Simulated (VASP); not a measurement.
# Mg3Sc (Pm-3m) in VASP: further runs

Runs on Mg3Sc. Level: PBEsol. Tasks: single point.

Program: VASP 6.6.1. These are calculated values, not measurements. Logs are shortened: lines on timing, memory, paths and dates and some standing lists are left out, and cuts for length are marked.

### 1 Starting point

Symmetry: Pm-3m, No. 221, cubic system. The conventional cell has a = 4.513 Å, b = 4.513 Å, c = 4.513 Å, α = 90.00°, β = 90.00°, γ = 90.00°. Mg (site symmetry 4/mmm) has 8 Mg at 3.19 Å and 4 Sc at 3.19 Å as nearest neighbours. Sc (site symmetry m-3m) has 12 Mg at 3.19 Å as nearest neighbours.

The cell comes from a database or a generator and needn't be the stable form of this composition.

### 2 Single point, PBEsol

INCAR reads:

```
ALGO = Normal ; EDIFF = 1E-7
ENCUT = 520 ; GGA = PS
ISIF = 2 ; ISMEAR = 1
LASPH = T ; LCHARG = F
LREAL = F ; LWAVE = F
NBANDS = 16 ; NELM = 80
PREC = Accurate ; SIGMA = 0.15
```

KPOINTS reads:

```
k-points
0
Gamma
  5 5 5
```

POSCAR reads:

```
Mg3Sc
1.0
    4.5131440000      0.0000000000      0.0000000000
    0.0000000000      4.5131440000      0.0000000000
    0.0000000000      0.0000000000      4.5131440000
Mg Sc
3 1
Direct
    0.5000000000      0.5000000000      0.0000000000
    0.5000000000      0.0000000000      0.5000000000
    0.0000000000      0.5000000000      0.5000000000
    0.0000000000      0.0000000000      0.0000000000
```

Potentials or basis: VASP PAW PBE potentials, release 64 (Mg, Sc_sv).

On the command line:

```bash
$ cat potpaw_PBE.64/Mg/POTCAR potpaw_PBE.64/Sc_sv/POTCAR > POTCAR
$ mpirun -np 1 vasp_std > vasp.out
```

OUTCAR:

```text
EDIFF = 1E-7
   ENCUT = 520
   GGA = PS
   ISIF = 2
   ISMEAR = 1
   LASPH = T
   LREAL = F
   NELM = 80
   PREC = Accurate

 ion  position               nearest neighbor table
   1  0.500  0.500  0.000-   2 3.19   3 3.19   4 3.19   2 3.19   3 3.19   2 3.19   4 3.19   2 3.19
                             3 3.19   4 3.19   3 3.19   4 3.19
   2  0.500  0.000  0.500-   1 3.19   3 3.19   4 3.19   1 3.19   4 3.19   1 3.19   3 3.19   1 3.19
                             3 3.19   4 3.19   4 3.19   3 3.19
   3  0.000  0.500  0.500-   1 3.19   2 3.19   4 3.19   1 3.19   4 3.19   2 3.19   4 3.19   4 3.19
                             1 3.19   2 3.19   1 3.19   2 3.19
   4  0.000  0.000  0.000-   1 3.19   2 3.19   3 3.19   2 3.19   3 3.19   1 3.19   3 3.19   3 3.19
                             1 3.19   2 3.19   2 3.19   1 3.19

  LATTYP: Found a simple cubic cell.
 ALAT       =     4.5131440000

  Lattice vectors:

 A1 = (   4.5131440000,   0.0000000000,   0.0000000000)
 A2 = (   0.0000000000,   4.5131440000,   0.0000000000)
 A3 = (   0.0000000000,   0.0000000000,   4.5131440000)

Analysis of symmetry for initial positions (statically):
=====================================================================
 Subroutine PRICEL returns:
 Original cell was already a primitive cell.

 Routine SETGRP: Setting up the symmetry group for a
 simple cubic supercell.

 Subroutine GETGRP returns: Found 48 space group operations
 (whereof 48 operations were pure point group operations)
 out of a pool of 48 trial point group operations.

The static configuration has the point symmetry O_h .

Analysis of symmetry for dynamics (positions and initial velocities):
=====================================================================
 Subroutine PRICEL returns:
 Original cell was already a primitive cell.

 Routine SETGRP: Setting up the symmetry group for a
 simple cubic supercell.

 Subroutine GETGRP returns: Found 48 space group operations
 (whereof 48 operations were pure point group operations)
 out of a pool of 48 trial point group operations.

The dynamic configuration has the point symmetry O_h .

 Subroutine INISYM returns: Found 48 space group operations
 (whereof 48 operations are pure point group operations),
 and found     1 'primitive' translations

----------------------------------------------------------------------------------------

                                     Primitive cell

  volume of cell :      91.9258

  direct lattice vectors                    reciprocal lattice vectors
     4.513144000  0.000000000  0.000000000     0.221575026  0.000000000  0.000000000
     0.000000000  4.513144000  0.000000000     0.000000000  0.221575026  0.000000000
     0.000000000  0.000000000  4.513144000     0.000000000  0.000000000  0.221575026

  length of vectors
     4.513144000  4.513144000  4.513144000     0.221575026  0.221575026  0.221575026

  position of ions in fractional coordinates (direct lattice)
     0.500000000  0.500000000  0.000000000
     0.500000000  0.000000000  0.500000000
     0.000000000  0.500000000  0.500000000
     0.000000000  0.000000000  0.000000000

  ion indices of the primitive-cell ions
   primitive index   ion index
                 1           1
                 2           2
                 3           3
                 4           4

----------------------------------------------------------------------------------------

 KPOINTS: k-points

Automatic generation of k-mesh.
 Grid dimensions read from file:
 generate k-points for:    5    5    5

 Generating k-lattice:

  Cartesian coordinates                     Fractional coordinates (reciprocal lattice)
     0.044315005  0.000000000  0.000000000     0.200000000  0.000000000  0.000000000
     0.000000000  0.044315005  0.000000000     0.000000000  0.200000000  0.000000000
     0.000000000  0.000000000  0.044315005     0.000000000  0.000000000  0.200000000

  Length of vectors
     0.044315005  0.044315005  0.044315005

  Shift w.r.t. Gamma in fractional coordinates (k-lattice)
     0.000000000  0.000000000  0.000000000

 Subroutine IBZKPT returns following result:
 ===========================================

 Found     10 irreducible k-points:

 Following reciprocal coordinates:
            Coordinates               Weight
  0.000000  0.000000  0.000000      1.000000
  0.200000  0.000000  0.000000      6.000000
  0.400000  0.000000  0.000000      6.000000
  0.200000  0.200000  0.000000     12.000000
  0.400000  0.200000  0.000000     24.000000
  0.400000  0.400000  0.000000     12.000000
  0.200000  0.200000  0.200000      8.000000
  0.400000  0.200000  0.200000     24.000000
  0.400000  0.400000  0.200000     24.000000
  0.400000  0.400000  0.400000      8.000000
   k-points           NKPTS =     10   k-points in BZ     NKDIM =     10   number of bands    NBANDS=     16
   number of dos      NEDOS =    301   number of ions     NIONS =      4
   total plane-waves  NPLWV =  46656
   dimension x,y,z NGX =    36 NGY =   36 NGZ =   36
   dimension x,y,z NGXF=    72 NGYF=   72 NGZF=   72
   ions per type =               3   1
   NGX,Y,Z   is equivalent  to a cutoff of  13.26, 13.26, 13.26 a.u.
   NGXF,Y,Z  is equivalent  to a cutoff of  26.52, 26.52, 26.52 a.u.
 SYSTEM =  unknown system
   PREC   = accura    normal or accurate (medium, high low for compatibility)
   ISTART =      0    job   : 0-new  1-cont  2-samecut
   ICHARG =      2    charge: 1-file 2-atom 10-const
   ISPIN  =      1    spin polarized calculation?
   LNONCOLLINEAR =      F non collinear calculations
   LSORBIT =      F    spin-orbit coupling
   LASPH  =      T    aspherical Exc in radial PAW
   ENCUT  =  520.0 eV  38.22 Ry    6.18 a.u.   8.39  8.39  8.39*2*pi/ulx,y,z
   NELM   =     80;   NELMIN=  2; NELMDL= -5     # of ELM steps
   EDIFF  = 0.1E-06   stopping-criterion for ELM
   LREAL  =      F    real-space projection
   EDIFFG = 0.1E-05   stopping-criterion for IOM
   NSW    =      0    number of steps for IOM
   IBRION =     -1    ionic relax: 0-MD 1-quasi-New 2-CG
   NFREE  =      0    steps in history (QN), initial steepest desc. (CG)
   ISIF   =      2    stress and relaxation
   ISYM   =      2    0-nonsym 1-usesym 2-fastsym
   POTIM  = 0.5000    time-step for ionic-motion
   TEBEG  =    0.0;   TEEND  =   0.0 temperature during run
   PSTRESS=    0.0 pullay stress
   NELECT =      17.0000    total number of electrons
   NUPDOWN=      -1.0000    fix difference up-down
   EMIN   =  10.00;   EMAX   =-10.00  energy-range for DOS
   EFERMI =   0.00;   METHOD = LEGACY
   ISMEAR =     1;   SIGMA  =   0.15  broadening in eV -4-tet -1-fermi 0-gaus
   EFERMI_NEDOS =   21; number of points for ismear=-14 and -15
   IALGO  =     38    algorithm
   IMIX   =      4    mixing-type and parameters
     AMIX     =   0.40;   BMIX     =  1.00
     AMIX_MAG =   1.60;   BMIX_MAG =  1.00
  volume/ion in A,a.u.               =      22.98       155.09
  Fermi-wavevector in a.u.,A,eV,Ry     =   0.932707  1.762561 11.836287  0.869943
  Thomas-Fermi vector in A             =   2.059333
   LORBIT       =      0    0 simple, 1 ext, 2 COOP (PROOUT), +10 PAW based schemes
   GGA     = PS    functional components
   LHFCALC =     F    Hartree Fock is set to
   AEXX    =    0.0000 exact exchange contribution
   IVDW    =     0    specifies the selected vdW correction
   LEPSILON=     F    determine dielectric tensor
   LRPA    =     F    only Hartree local field effects (RPA)
 non-spin polarized calculation
 Methfessel and Paxton  Order N= 1 SIGMA  =   0.15
  energy-cutoff  :      520.00
  volume of cell :       91.93
 maximum number of plane-waves:      2517
 NGX is ok and might be reduce to    36
   NGX = 17   NGY = 17   NGZ = 17

 number of electron      17.0000004 magnetization

 Free energy of the ion-electron system (eV)
  ---------------------------------------------------
  ext. energy  EPLUGINS =         0.00000000
  ---------------------------------------------------
  free energy    TOTEN  =       -11.92069302 eV

  energy without entropy =      -11.92461514  energy(sigma->0) =      -11.92200039

 E-fermi :   2.8452     XC(G=0):  -8.9771

 val. band max:        2.7771165927   @ k =   0.2000   0.2000   0.0000
 cond. band min:       2.8494918874   @ k =   0.4000   0.0000   0.0000
 fundamental gap:      0.0723752948
 Fermi energy:         2.8452260138

 k-point     1 :       0.0000    0.0000    0.0000
  band No.  band energies     occupation
      1     -46.8247      2.00000
      2     -25.5438      2.00000
      3     -25.5438      2.00000
      4     -25.5438      2.00000
      5      -3.6330      2.00000
      6       2.0842      2.00000
[... 8 lines left out ...]
     15       7.6604      0.00000
     16       7.6604      0.00000

 k-point     2 :       0.2000    0.0000    0.0000
  band No.  band energies     occupation
      1     -46.8246      2.00000
      2     -25.5462      2.00000
      3     -25.5436      2.00000
      4     -25.5436      2.00000
      5      -3.3259      2.00000
      6       0.8302      2.00000
[... 8 lines left out ...]
     15       7.2974      0.00000
     16       8.3790      0.00000

 k-point     3 :       0.4000    0.0000    0.0000
  band No.  band energies     occupation
      1     -46.8245      2.00000
      2     -25.5501      2.00000
      3     -25.5433      2.00000
      4     -25.5433      2.00000
      5      -2.4286      2.00000
      6      -0.9733      2.00000
[... 8 lines left out ...]
     15       6.5805      0.00000
     16       7.2292      0.00000

 k-point     4 :       0.2000    0.2000    0.0000
  band No.  band energies     occupation
      1     -46.8246      2.00000
      2     -25.5461      2.00000
      3     -25.5459      2.00000
      4     -25.5435      2.00000
      5      -3.0232      2.00000
      6       1.0058      2.00000
[... 8 lines left out ...]
     15       7.0207      0.00000
     16       8.4649      0.00000

 k-point     5 :       0.4000    0.2000    0.0000
  band No.  band energies     occupation
      1     -46.8244      2.00000
      2     -25.5499      2.00000
      3     -25.5457      2.00000
      4     -25.5432      2.00000
      5      -2.1418      2.00000
      6      -0.6977      2.00000
[... 8 lines left out ...]
     15       6.7091      0.00000
     16       7.0696      0.00000

 k-point     6 :       0.4000    0.4000    0.0000
  band No.  band energies     occupation
      1     -46.8243      2.00000
      2     -25.5495      2.00000
      3     -25.5494      2.00000
      4     -25.5430      2.00000
      5      -1.3231      2.00000
      6       0.0066      2.00000
[... 8 lines left out ...]
     15       7.1081      0.00000
     16       7.3343      0.00000

 k-point     7 :       0.2000    0.2000    0.2000
  band No.  band energies     occupation
      1     -46.8245      2.00000
      2     -25.5460      2.00000
      3     -25.5457      2.00000
      4     -25.5457      2.00000
      5      -2.7250      2.00000
      6       1.1960      2.00000
[... 8 lines left out ...]
     15       7.4721      0.00000
     16       7.4721      0.00000

 k-point     8 :       0.4000    0.2000    0.2000
  band No.  band energies     occupation
      1     -46.8244      2.00000
      2     -25.5496      2.00000
      3     -25.5456      2.00000
      4     -25.5454      2.00000
      5      -1.8598      2.00000
      6      -0.4259      2.00000
[... 8 lines left out ...]
     15       6.4175      0.00000
     16       7.5648      0.00000

 k-point     9 :       0.4000    0.4000    0.2000
  band No.  band energies     occupation
      1     -46.8243      2.00000
      2     -25.5492      2.00000
      3     -25.5492      2.00000
      4     -25.5452      2.00000
      5      -1.0547      2.00000
      6       0.3010      2.00000
[... 8 lines left out ...]
     15       6.3373      0.00000
     16       6.9490      0.00000

 k-point    10 :       0.4000    0.4000    0.4000
  band No.  band energies     occupation
      1     -46.8241      2.00000
      2     -25.5488      2.00000
      3     -25.5488      2.00000
      4     -25.5488      2.00000
      5      -0.2915      2.00000
      6       0.8776      2.00000
[... 8 lines left out ...]
     15       6.3551      0.00000
     16       6.3551      0.00000

------------------------ aborting loop because EDIFF is reached ----------------------------------------

  FORCE on cell =-STRESS in cart. coord.  units (eV):
  Direction    XX          YY          ZZ          XY          YZ          ZX
  --------------------------------------------------------------------------------------
  -------------------------------------------------------------------------------------
  Total       -0.6580130     -0.6580130     -0.6580130     -0.0000000     -0.0000000     -0.0000000
  in kB      -11.4685229    -11.4685229    -11.4685229     -0.0000000     -0.0000000     -0.0000000
  external PRESSURE =     -11.4685229 kB  Pullay stress =       0.0000000 kB

 VOLUME and BASIS-vectors are now :
 -----------------------------------------------------------------------------
  energy-cutoff  :      520.00
  volume of cell :       91.93
      direct lattice vectors                 reciprocal lattice vectors
     4.513144000  0.000000000  0.000000000     0.221575026  0.000000000  0.000000000
     0.000000000  4.513144000  0.000000000     0.000000000  0.221575026  0.000000000
     0.000000000  0.000000000  4.513144000     0.000000000  0.000000000  0.221575026

 POSITION                                       TOTAL-FORCE (eV/Angst)
 -----------------------------------------------------------------------------------
      2.25657      2.25657      0.00000         0.000000      0.000000      0.000000
      2.25657      0.00000      2.25657         0.000000      0.000000      0.000000
      0.00000      2.25657      2.25657         0.000000      0.000000      0.000000
      0.00000      0.00000      0.00000         0.000000      0.000000      0.000000
 -----------------------------------------------------------------------------------
    total drift:                               -0.000000     -0.000000     -0.000000

  FREE ENERGIE OF THE ION-ELECTRON SYSTEM (eV)
  ---------------------------------------------------
  free  energy   TOTEN  =       -11.9206930194 eV

  energy  without entropy=      -11.9246151430  energy(sigma->0) =      -11.92200039
```

Run time: 17 s. Hardware: 1 thread of AMD EPYC 9R45 (Zen 5), shared host; peak memory 0.17 GiB.

What came out:

```yaml
Free_energy: -11.9207 eV
Pressure: -1.1 GPa
Band_gap_on_the_k_mesh: none (metal or under the smearing width)
```

Caveat: the PAW data sets were made with another functional, which shifts forces and pressure a little.

(Part 1 of 3 ends here.)
